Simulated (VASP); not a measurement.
# MnCl2 (Scacchite) (R-3m) in VASP: equation of state

Aim: energy against volume of MnCl2 (Scacchite) in PBE, for its equilibrium volume and stiffness.

All numbers are computed with VASP 6.6.1; they aren't measurements. Logs are shortened: lines on timing, memory, paths and dates and some standing lists are left out, and cuts for length are marked.

## Step 1: Starting point

Symmetry: R-3m, No. 166, trigonal system. The conventional cell has a = 3.686 Å, b = 3.686 Å, c = 17.470 Å, α = 90.00°, β = 90.00°, γ = 120.00°. Mn (site symmetry -3m) is surrounded by 6 Cl at 2.58 Å. Cl (site symmetry 3m) is surrounded by 3 Mn at 2.58 Å.

## Step 2: Equation of state, PBE, collinear spin, ferromagnetic start, 21.47 Å³/atom (volume scaled by 0.94)

Contents of INCAR:

```
SYSTEM = MnCl2
  ALGO = Normal
  EDIFF = 1E-7
  ENCUT = 520
  GGA = PE
  ISIF = 2
  ISMEAR = -1
  ISPIN = 2
  LASPH = .TRUE.
  LCHARG = .FALSE.
  LMAXMIX = 4
  LORBIT = 11
  LREAL = .FALSE.
  LWAVE = .FALSE.
  MAGMOM = 4 0 0
  NBANDS = 24
  NELM = 100
  PREC = Accurate
  SIGMA = 0.05
```

Contents of KPOINTS:

```
k-points
0
G
  9 9 9
  0 0 0
```

Contents of POSCAR:

```
MnCl2
1.0
    1.8053771984      1.0423350114      5.7044564397
   -1.8053771984      1.0423350114      5.7044564397
    0.0000000000     -2.0846700229      5.7044564397
Mn Cl
1 2
Direct
    0.0000000000      0.0000000000      0.0000000000
    0.7500000000      0.7500000000      0.7500000000
    0.2500000000      0.2500000000      0.2500000000
```

Potentials or basis: VASP PAW PBE potentials, release 64 (Mn_pv, Cl).

The run is started by

```bash
$ cat potpaw_PBE.64/Mn_pv/POTCAR potpaw_PBE.64/Cl/POTCAR > POTCAR
$ mpirun -np 1 vasp_std > vasp.out
```

OUTCAR:

```text
SYSTEM = MnCl2
   EDIFF = 1E-7
   ENCUT = 520
   GGA = PE
   ISIF = 2
   ISMEAR = -1
   ISPIN = 2
   LASPH = .TRUE.
   LORBIT = 11
   LREAL = .FALSE.
   NELM = 100
   PREC = Accurate

 Found     85 irreducible k-points:

 Following reciprocal coordinates:
            Coordinates               Weight
  0.000000  0.000000  0.000000      1.000000
  0.111111  0.000000  0.000000      6.000000
  0.222222  0.000000  0.000000      6.000000
  0.333333  0.000000  0.000000      6.000000
  0.444444  0.000000  0.000000      6.000000
  0.111111  0.111111  0.000000      6.000000
   k-points           NKPTS =     85   k-points in BZ     NKDIM =     85   number of bands    NBANDS=     24
   number of dos      NEDOS =    301   number of ions     NIONS =      3
   total plane-waves  NPLWV = 110592
   dimension x,y,z NGX =    48 NGY =   48 NGZ =   48
   dimension x,y,z NGXF=    96 NGYF=   96 NGZF=   96
   ions per type =               1   2
   NGX,Y,Z   is equivalent  to a cutoff of  13.14, 13.14, 13.14 a.u.
   NGXF,Y,Z  is equivalent  to a cutoff of  26.28, 26.28, 26.28 a.u.
 SYSTEM =  MnCl2
   PREC   = accura    normal or accurate (medium, high low for compatibility)
   ISTART =      0    job   : 0-new  1-cont  2-samecut
   ICHARG =      2    charge: 1-file 2-atom 10-const
   ISPIN  =      2    spin polarized calculation?
   LNONCOLLINEAR =      F non collinear calculations
   LSORBIT =      F    spin-orbit coupling
   LASPH  =      T    aspherical Exc in radial PAW
   ENCUT  =  520.0 eV  38.22 Ry    6.18 a.u.  11.29 11.29 11.29*2*pi/ulx,y,z
   NELM   =    100;   NELMIN=  2; NELMDL= -5     # of ELM steps
   EDIFF  = 0.1E-06   stopping-criterion for ELM
   LREAL  =      F    real-space projection
   EDIFFG = 0.1E-05   stopping-criterion for IOM
   NSW    =      0    number of steps for IOM
   IBRION =     -1    ionic relax: 0-MD 1-quasi-New 2-CG
   NFREE  =      0    steps in history (QN), initial steepest desc. (CG)
   ISIF   =      2    stress and relaxation
   ISYM   =      2    0-nonsym 1-usesym 2-fastsym
   POTIM  = 0.5000    time-step for ionic-motion
   TEBEG  =    0.0;   TEEND  =   0.0 temperature during run
   PSTRESS=    0.0 pullay stress
   NELECT =      27.0000    total number of electrons
   NUPDOWN=      -1.0000    fix difference up-down
   EMIN   =  10.00;   EMAX   =-10.00  energy-range for DOS
   EFERMI =   0.00;   METHOD = LEGACY
   ISMEAR =    -1;   SIGMA  =   0.05  broadening in eV -4-tet -1-fermi 0-gaus
   EFERMI_NEDOS =   21; number of points for ismear=-14 and -15
   IALGO  =     38    algorithm
   IMIX   =      4    mixing-type and parameters
     AMIX     =   0.40;   BMIX     =  1.00
     AMIX_MAG =   1.60;   BMIX_MAG =  1.00
  volume/ion in A,a.u.               =      21.47       144.88
  Fermi-wavevector in a.u.,A,eV,Ry     =   1.225225  2.315339 20.424741  1.501176
  Thomas-Fermi vector in A             =   2.360271
   LORBIT       =     11    0 simple, 1 ext, 2 COOP (PROOUT), +10 PAW based schemes
   GGA     = PE    functional components
   LHFCALC =     F    Hartree Fock is set to
   AEXX    =    0.0000 exact exchange contribution
   IVDW    =     0    specifies the selected vdW correction
   LEPSILON=     F    determine dielectric tensor
   LRPA    =     F    only Hartree local field effects (RPA)
 spin polarized calculation
  energy-cutoff  :      520.00
  volume of cell :       64.41
 maximum number of plane-waves:      1755
 NGX is ok and might be reduce to    48
   NGX = 23   NGY = 23   NGZ = 23

 number of electron      27.0000005 magnetization       4.9999633

 Free energy of the ion-electron system (eV)
  ---------------------------------------------------
  ext. energy  EPLUGINS =         0.00000000
  ---------------------------------------------------
  free energy    TOTEN  =       -15.83173596 eV

  energy without entropy =      -15.83173593  energy(sigma->0) =      -15.83173594

 E-fermi :   3.8763     XC(G=0):  -9.2732

 val. band max:        3.1141466476   @ k =   0.4444   0.4444   0.0000
 cond. band min:       4.5812472981   @ k =  -0.4444  -0.4444   0.1111
 fundamental gap:      1.4671006505
 Fermi energy:         3.8762770358

 spin component 1

 k-point     1 :       0.0000    0.0000    0.0000
  band No.  band energies     occupation
      1     -46.6479      1.00000
      2     -46.6444      1.00000
      3     -46.6444      1.00000
      4     -12.6876      1.00000
      5     -11.7981      1.00000
      6      -2.5244      1.00000
[... 16 lines left out ...]
     23      14.0654      0.00000
     24      14.5175      0.00000

 k-point     2 :       0.1111    0.0000    0.0000
  band No.  band energies     occupation
      1     -46.6477      1.00000
      2     -46.6453      1.00000
      3     -46.6446      1.00000
      4     -12.6132      1.00000
      5     -11.7833      1.00000
      6      -2.3972      1.00000
[... 16 lines left out ...]
     23      14.1242      0.00000
     24      14.6305      0.00000

 k-point     3 :       0.2222    0.0000    0.0000
  band No.  band energies     occupation
      1     -46.6478      1.00000
      2     -46.6474      1.00000
      3     -46.6453      1.00000
      4     -12.4121      1.00000
      5     -11.7499      1.00000
      6      -2.0647      1.00000
[... 16 lines left out ...]
     23      14.1661      0.00000
     24      14.5864      0.00000

 k-point     4 :       0.3333    0.0000    0.0000
  band No.  band energies     occupation
      1     -46.6505      1.00000
      2     -46.6470      1.00000
      3     -46.6460      1.00000
      4     -12.1483      1.00000
      5     -11.7290      1.00000
      6      -1.8970      1.00000
[... 16 lines left out ...]
     23      13.6866      0.00000
     24      15.4466      0.00000

 k-point     5 :       0.4444    0.0000    0.0000
  band No.  band energies     occupation
      1     -46.6523      1.00000
      2     -46.6468      1.00000
      3     -46.6464      1.00000
      4     -11.9127      1.00000
      5     -11.7671      1.00000
      6      -2.2604      1.00000
[... 16 lines left out ...]
     23      13.9170      0.00000
     24      16.0253      0.00000

 k-point     6 :       0.1111    0.1111    0.0000
  band No.  band energies     occupation
      1     -46.6477      1.00000
      2     -46.6453      1.00000
      3     -46.6446      1.00000
      4     -12.6070      1.00000
      5     -11.7916      1.00000
      6      -2.3760      1.00000
[... 16 lines left out ...]
     23      14.0924      0.00000
     24      14.5906      0.00000

 [... further k-points ...]

 spin component 2

 k-point     1 :       0.0000    0.0000    0.0000
  band No.  band energies     occupation
      1     -41.8684      1.00000
      2     -41.8684      1.00000
      3     -41.8630      1.00000
      4     -12.4942      1.00000
      5     -11.6362      1.00000
      6      -2.0479      1.00000
[... 16 lines left out ...]
     23      14.6383      0.00000
     24      15.0905      0.00000

 k-point     2 :       0.1111    0.0000    0.0000
  band No.  band energies     occupation
      1     -41.8697      1.00000
      2     -41.8687      1.00000
      3     -41.8628      1.00000
      4     -12.4222      1.00000
      5     -11.6201      1.00000
      6      -1.9271      1.00000
[... 16 lines left out ...]
     23      14.7205      0.00000
     24      15.0862      0.00000

 k-point     3 :       0.2222    0.0000    0.0000
  band No.  band energies     occupation
      1     -41.8731      1.00000
      2     -41.8696      1.00000
      3     -41.8622      1.00000
      4     -12.2276      1.00000
      5     -11.5834      1.00000
      6      -1.6016      1.00000
[... 16 lines left out ...]
     23      14.4681      0.00000
     24      15.0292      0.00000

 k-point     4 :       0.3333    0.0000    0.0000
  band No.  band energies     occupation
      1     -41.8770      1.00000
      2     -41.8705      1.00000
      3     -41.8616      1.00000
      4     -11.9718      1.00000
      5     -11.5600      1.00000
      6      -1.3697      1.00000
[... 16 lines left out ...]
     23      13.8773      0.00000
     24      15.7652      0.00000

 k-point     5 :       0.4444    0.0000    0.0000
  band No.  band energies     occupation
      1     -41.8795      1.00000
      2     -41.8712      1.00000
      3     -41.8613      1.00000
      4     -11.7403      1.00000
      5     -11.5986      1.00000
      6      -1.7197      1.00000
[... 16 lines left out ...]
     23      14.1601      0.00000
     24      16.2662      0.00000

 k-point     6 :       0.1111    0.1111    0.0000
  band No.  band energies     occupation
      1     -41.8698      1.00000
      2     -41.8687      1.00000
      3     -41.8628      1.00000
      4     -12.4161      1.00000
      5     -11.6282      1.00000
      6      -1.9057      1.00000
[... 16 lines left out ...]
     23      14.6965      0.00000
     24      15.0979      0.00000

 [... further k-points ...]

------------------------ aborting loop because EDIFF is reached ----------------------------------------

  FORCE on cell =-STRESS in cart. coord.  units (eV):
  Direction    XX          YY          ZZ          XY          YZ          ZX
  --------------------------------------------------------------------------------------
  -------------------------------------------------------------------------------------
  Total        1.1526136      1.1526136      0.8258058      0.0000000     -0.0000000      0.0000000
  in kB       28.6717041     28.6717041     20.5422359      0.0000000     -0.0000000      0.0000000
  external PRESSURE =      25.9618814 kB  Pullay stress =       0.0000000 kB

 VOLUME and BASIS-vectors are now :
 -----------------------------------------------------------------------------
  energy-cutoff  :      520.00
  volume of cell :       64.41
      direct lattice vectors                 reciprocal lattice vectors
     1.805377198  1.042335011  5.704456440     0.276950435  0.159897408  0.058433847
    -1.805377198  1.042335011  5.704456440    -0.276950435  0.159897408  0.058433847
     0.000000000 -2.084670023  5.704456440     0.000000000 -0.319794816  0.058433847

 POSITION                                       TOTAL-FORCE (eV/Angst)
 -----------------------------------------------------------------------------------
      0.00000      0.00000      0.00000        -0.000000     -0.000000      0.000000
      0.00000     -0.00000     12.83503         0.000000      0.000000     -0.187317
      0.00000     -0.00000      4.27834         0.000000     -0.000000      0.187317
 -----------------------------------------------------------------------------------
    total drift:                               -0.000000      0.000000      0.000000

  FREE ENERGIE OF THE ION-ELECTRON SYSTEM (eV)
  ---------------------------------------------------
  free  energy   TOTEN  =       -15.8317359600 eV

  energy  without entropy=      -15.8317359258  energy(sigma->0) =      -15.83173594

 total charge

# of ion       s       p       d       tot
------------------------------------------
    1        0.198   6.159   4.929  11.285
    2        1.602   3.535   0.000   5.136
    3        1.602   3.535   0.000   5.136
--------------------------------------------------
tot          3.401  13.229   4.929  21.558

 magnetization (x)

# of ion       s       p       d       tot
------------------------------------------
    1        0.030   0.024   4.391   4.446
    2        0.009   0.098   0.000   0.107
    3        0.009   0.098   0.000   0.107
--------------------------------------------------
tot          0.048   0.220   4.391   4.659
```

Wall time 9.1 min (1 thread of Intel Xeon Platinum 8488C (Sapphire Rapids), shared host); peak memory 0.52 GiB.

Results:

```yaml
Free_energy: -15.8317 eV
Pressure: 2.6 GPa
Largest_force: 0.187 eV/Å
Band_gap_on_the_k_mesh: 1.47 eV, indirect (least direct gap 1.48 eV)
Net_moment: 5.00 μB per cell
Site_moments: Mn +4.45; Cl +0.11 μB
Valence_electrons_inside_the_program's_atomic_spheres: Mn 11.29; Cl 5.14
```

Caveat: an odd mesh through Γ misses points on the zone boundary, where band edges often lie; the cell's inner coordinates are idealised or old, which leaves forces on the atoms; a cell with one magnetic atom can't hold antiferromagnetic order, which such compounds often take.

## Step 3: Equation of state, PBE, collinear spin, ferromagnetic start, 21.93 Å³/atom (volume scaled by 0.96)

Contents of INCAR:

```
  PREC = Accurate
  ENCUT = 520
  EDIFF = 1E-7
  ISMEAR = -1
  SIGMA = 0.05
  LREAL = False
  LASPH = True
  NELM = 120
  ALGO = Normal
  ISIF = 2
  LWAVE = False
  LCHARG = False
  ISPIN = 2
  MAGMOM = 4 0 0
  LORBIT = 11
  LMAXMIX = 4
  GGA = PE
  NBANDS = 24
```

Contents of KPOINTS:

```
regular mesh
0
Gamma
  9 9 9
```

Contents of POSCAR:

```
MnCl2
1.0
    1.8180915412      1.0496756407      5.7446299918
   -1.8180915412      1.0496756407      5.7446299918
    0.0000000000     -2.0993512814      5.7446299918
Mn Cl
1 2
Direct
    0.0000000000      0.0000000000      0.0000000000
    0.7500000000      0.7500000000      0.7500000000
    0.2500000000      0.2500000000      0.2500000000
```

Potentials or basis: VASP PAW PBE potentials, release 64 (Mn_pv, Cl).

The run is started by

```bash
$ cat potpaw_PBE.64/Mn_pv/POTCAR potpaw_PBE.64/Cl/POTCAR > POTCAR
$ mpirun -np 1 vasp_std > vasp.out
```

Wall time 8.9 min (1 thread of Intel Xeon Platinum 8488C (Sapphire Rapids), shared host); peak memory 0.52 GiB.

It converged, with:

```yaml
Free_energy: -15.8492 eV
Pressure: 1.4 GPa
Largest_force: 0.310 eV/Å
Band_gap_on_the_k_mesh: 1.56 eV, indirect (least direct gap 1.58 eV)
Net_moment: 5.00 μB per cell
Site_moments: Mn +4.46; Cl +0.10 μB
Valence_electrons_inside_the_program's_atomic_spheres: Mn 11.27; Cl 5.13
```

Caveat: an odd mesh through Γ misses points on the zone boundary, where band edges often lie; the cell's inner coordinates are idealised or old, which leaves forces on the atoms; a cell with one magnetic atom can't hold antiferromagnetic order, which such compounds often take.

(Continued in part 2 of 2.)
